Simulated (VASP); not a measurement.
# LaS (Fm-3m) in VASP: further runs, part 2 of 2

VASP 6.6.1. The steps go on from the part before.

## Step 3: Relaxation of cell and atoms, LDA

This run uses another cell than the first one, of 24.45 Å³/atom.

The input, INCAR:

```
PREC = Accurate ; ENCUT = 600
EDIFF = 1E-6 ; ISMEAR = 1
SIGMA = 0.2 ; LREAL = F
LASPH = T ; NELM = 60
ALGO = Normal ; ISIF = 3
LWAVE = F ; LCHARG = F
GGA = CA ; IBRION = 2
NSW = 80 ; EDIFFG = -0.001
```

The input, KPOINTS:

```
regular mesh
0
Gamma
  12 12 12
```

The input, POSCAR:

```
LaS
1.0
    0.0000000000      2.9024535628      2.9024535628
    2.9024535628      0.0000000000      2.9024535628
    2.9024535628      2.9024535628      0.0000000000
La S
1 1
Direct
    0.0000000000      0.0000000000      0.0000000000
    0.5000000000      0.5000000000      0.5000000000
```

Potentials or basis: VASP PAW LDA potentials, release 64 (La, S).

On the command line:

```bash
cat potpaw_LDA.64/La/POTCAR potpaw_LDA.64/S/POTCAR > POTCAR
mpirun -np 1 vasp_std > vasp.out
```

OUTCAR:

```text
PREC = Accurate
   ENCUT = 600
   EDIFF = 1E-6
   ISMEAR = 1
   LREAL = F
   LASPH = T
   NELM = 60
   ISIF = 3
   GGA = CA
   IBRION = 2
   NSW = 80
   EDIFFG = -0.001

 ion  position               nearest neighbor table
   1  0.000  0.000  0.000-   2 2.90   2 2.90   2 2.90   2 2.90   2 2.90   2 2.90
   2  0.500  0.500  0.500-   1 2.90   1 2.90   1 2.90   1 2.90   1 2.90   1 2.90

  LATTYP: Found a face centered cubic cell.
 ALAT       =     5.8049071256

  Lattice vectors:

 A1 = (   0.0000000000,   2.9024535628,   2.9024535628)
 A2 = (   2.9024535628,   0.0000000000,   2.9024535628)
 A3 = (   2.9024535628,   2.9024535628,   0.0000000000)

Analysis of symmetry for initial positions (statically):
=====================================================================
 Subroutine PRICEL returns:
 Original cell was already a primitive cell.

 Routine SETGRP: Setting up the symmetry group for a
 face centered cubic supercell.

 Subroutine GETGRP returns: Found 48 space group operations
 (whereof 48 operations were pure point group operations)
 out of a pool of 48 trial point group operations.

The static configuration has the point symmetry O_h .

Analysis of symmetry for dynamics (positions and initial velocities):
=====================================================================
 Subroutine PRICEL returns:
 Original cell was already a primitive cell.

 Routine SETGRP: Setting up the symmetry group for a
 face centered cubic supercell.

 Subroutine GETGRP returns: Found 48 space group operations
 (whereof 48 operations were pure point group operations)
 out of a pool of 48 trial point group operations.

The dynamic configuration has the point symmetry O_h .

 Subroutine INISYM returns: Found 48 space group operations
 (whereof 48 operations are pure point group operations),
 and found     1 'primitive' translations

----------------------------------------------------------------------------------------

[... 135 lines left out ...]

 Free energy of the ion-electron system (eV)
  ---------------------------------------------------
  ext. energy  EPLUGINS =         0.00000000
  ---------------------------------------------------
  free energy    TOTEN  =       -14.80991142 eV

  energy without entropy =      -14.81047240  energy(sigma->0) =      -14.81009842

------------------------ aborting loop because EDIFF is reached ----------------------------------------

  FORCE on cell =-STRESS in cart. coord.  units (eV):
  Direction    XX          YY          ZZ          XY          YZ          ZX
  --------------------------------------------------------------------------------------
  -------------------------------------------------------------------------------------
  Total       -0.5462524     -0.5462524     -0.5462524      0.0000000      0.0000000      0.0000000
  in kB      -17.8969116    -17.8969116    -17.8969116      0.0000000      0.0000000      0.0000000
  external PRESSURE =     -17.8969116 kB  Pullay stress =       0.0000000 kB
[... 167 lines left out ...]
--------------------------------------- Ionic step        6  -------------------------------------------

 number of electron      17.0000000 magnetization

 Free energy of the ion-electron system (eV)
  ---------------------------------------------------
  ext. energy  EPLUGINS =         0.00000000
  ---------------------------------------------------
  free energy    TOTEN  =       -14.81534429 eV

  energy without entropy =      -14.81594294  energy(sigma->0) =      -14.81554384

 E-fermi :   9.1043     XC(G=0): -10.5302

 val. band max:        9.0633933525   @ k =  -0.1667   0.2500   0.0833
 cond. band min:       9.1100716920   @ k =  -0.3333   0.4167   0.1667
 fundamental gap:      0.0466783395
 Fermi energy:         9.1043121718

 k-point     1 :       0.0000    0.0000    0.0000
  band No.  band energies     occupation
      1     -23.6283      2.00000
      2      -7.1603      2.00000
      3      -7.1603      2.00000
      4      -7.1603      2.00000
      5      -4.7172      2.00000
      6       5.9265      2.00000
      7       5.9265      2.00000
      8       5.9265      2.00000
      9       9.2979     -0.04300
     10       9.2979     -0.04300
     11       9.2979     -0.04300
     12      10.3426     -0.00000
[... 331 lines left out ...]
 k-point    24 :      -0.4167    0.1667    0.0000
  band No.  band energies     occupation
      1     -23.5209      2.00000
      2      -8.4643      2.00000
      3      -7.4274      2.00000
      4      -7.2670      2.00000
      5      -3.2744      2.00000
      6       3.7098      2.00000
      7       4.4929      2.00000
      8       4.8236      2.00000
      9      10.0872     -0.00000
     10      10.4143     -0.00000
     11      10.6309     -0.00000
     12      10.9599     -0.00000

 [... further k-points ...]

------------------------ aborting loop because EDIFF is reached ----------------------------------------

  FORCE on cell =-STRESS in cart. coord.  units (eV):
  Direction    XX          YY          ZZ          XY          YZ          ZX
  --------------------------------------------------------------------------------------
  -------------------------------------------------------------------------------------
  Total       -0.0017618     -0.0017618     -0.0017618     -0.0000000      0.0000000      0.0000000
  in kB       -0.0588682     -0.0588682     -0.0588682     -0.0000000      0.0000000      0.0000000
  external PRESSURE =      -0.0588682 kB  Pullay stress =       0.0000000 kB
[... 17 lines left out ...]
  FREE ENERGIE OF THE ION-ELECTRON SYSTEM (eV)
  ---------------------------------------------------
  free  energy   TOTEN  =       -14.8153442869 eV

  energy  without entropy=      -14.8159429401  energy(sigma->0) =      -14.81554384

 reached required accuracy - stopping structural energy minimisation
```

OSZICAR:

```text
N       E                     dE             d eps       ncg     rms          rms(c)
DAV:   1     0.156932146961E+03    0.15693E+03   -0.68319E+03  1728   0.212E+03
DAV:   2     0.138387122021E+01   -0.15555E+03   -0.15271E+03  2608   0.269E+02
DAV:   3    -0.137626194410E+02   -0.15146E+02   -0.14325E+02  2448   0.123E+02
[... 42 lines left out ...]
DAV:   4    -0.148153436254E+02    0.36066E-07   -0.73707E-07  1648   0.109E-02
   5 F= -.14815344E+02 E0= -.14815543E+02  d E =-.927147E-06
       N       E                     dE             d eps       ncg     rms          rms(c)
DAV:   1    -0.148153477943E+02   -0.41328E-05   -0.10893E-04  2212   0.120E-01    0.118E-02
DAV:   2    -0.148153451249E+02    0.26694E-05   -0.13172E-05  3372   0.470E-02    0.495E-03
DAV:   3    -0.148153442869E+02    0.83808E-06   -0.31761E-06  1764   0.206E-02
   6 F= -.14815344E+02 E0= -.14815544E+02  d E =-.158858E-05
```

CONTCAR:

```text
LaS
   1.00000000000000
    -0.0000000000000000    2.8834803649437881    2.8834803649437881
     2.8834803649437881   -0.0000000000000000    2.8834803649437881
     2.8834803649437881    2.8834803649437881    0.0000000000000000
  La              S
     1     1
Direct
     0.0000000000000000    0.0000000000000000    1.0000000000000000
     0.5000000000000000    0.5000000000000000    0.5000000000000000

  0.00000000E+00  0.00000000E+00  0.00000000E+00
  0.00000000E+00  0.00000000E+00  0.00000000E+00
```

It took 2.1 min on 1 thread of AMD EPYC 9R45 (Zen 5), shared host; peak memory 0.2 GiB.

Results:

| Quantity | Value |
| --- | --- |
| Free energy | -14.8153 eV |
| Relaxed volume | 23.97 Å³/atom |
| Relaxed cell | a = 4.078 Å, b = 4.078 Å, c = 4.078 Å, α = 60.00°, β = 60.00°, γ = 60.00° |
| Space group after relaxing (to 0.1 Å) | Fm-3m (No. 225) |
| Energy gained by relaxing | 2.7 meV/atom |
| Ionic steps | 6 |
| Pressure after relaxing | 0.0 GPa |
| Band gap on the k mesh | zero (an odd number of electrons rules out a gap without spin polarisation) |

The path:
```tsv
step	energy change (eV)	largest force (eV/Å)	pressure (GPa)	volume (Å³)
1	0.0000	0.0000	-1.79	48.90
2	0.0004	0.0000	2.00	46.99
3	-0.0054	0.0000	-0.01	47.95
4	-0.0054	0.0000	0.03	47.93
5	-0.0054	0.0000	-0.02	47.96
6	-0.0054	0.0000	-0.01	47.95
```

Final structure:
```xyz
2
Lattice="0.0000 2.8835 2.8835 2.8835 0.0000 2.8835 2.8835 2.8835 0.0000" Properties=species:S:1:pos:R:3 pbc="T T T"
La    2.8835    2.8835    0.0000
S     2.8835    2.8835    2.8835
```

Caveat: spin-orbit coupling is left out, which moves the levels of the heavy elements. Zero-point motion and thermal expansion aren't in these numbers.

The gap in the log of VASP goes by the Fermi energy; the results here count the filled bands.